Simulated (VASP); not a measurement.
VASP, PAW. Band gap of GeO$_{2}$ (rutile) (no spin-orbit coupling).

```
level              band gap (eV)
-----------------  -------------
PBE (own cell)              1.19
r2SCAN (own cell)           2.40
```

Q: Estimate the band gap from PBEsol (own cell), LDA (own cell), SCAN (own cell) and from experiment.

A: 
```
Item                                                                                                           Result
-----------------  --------------------------------------------------------------------------------------------------
PBEsol (own cell)                                                                                             1.57 eV
LDA (own cell)                                                                                                1.83 eV
SCAN (own cell)                                                                                               2.28 eV
measured           4.68 eV (as given by Kelsey A. Mengle et al., Journal of Applied Physics (2019), arXiv:1905.10301)
```

Only levels that ran to the end are used. Left out are those held back, those with too coarse a band path, GW runs whose mesh misses a band edge, hybrids' fits of cells that aren't cubic and levels without matching references; a question may draw on a part of the rest.

The compound is GeO2 in the rutile structure.
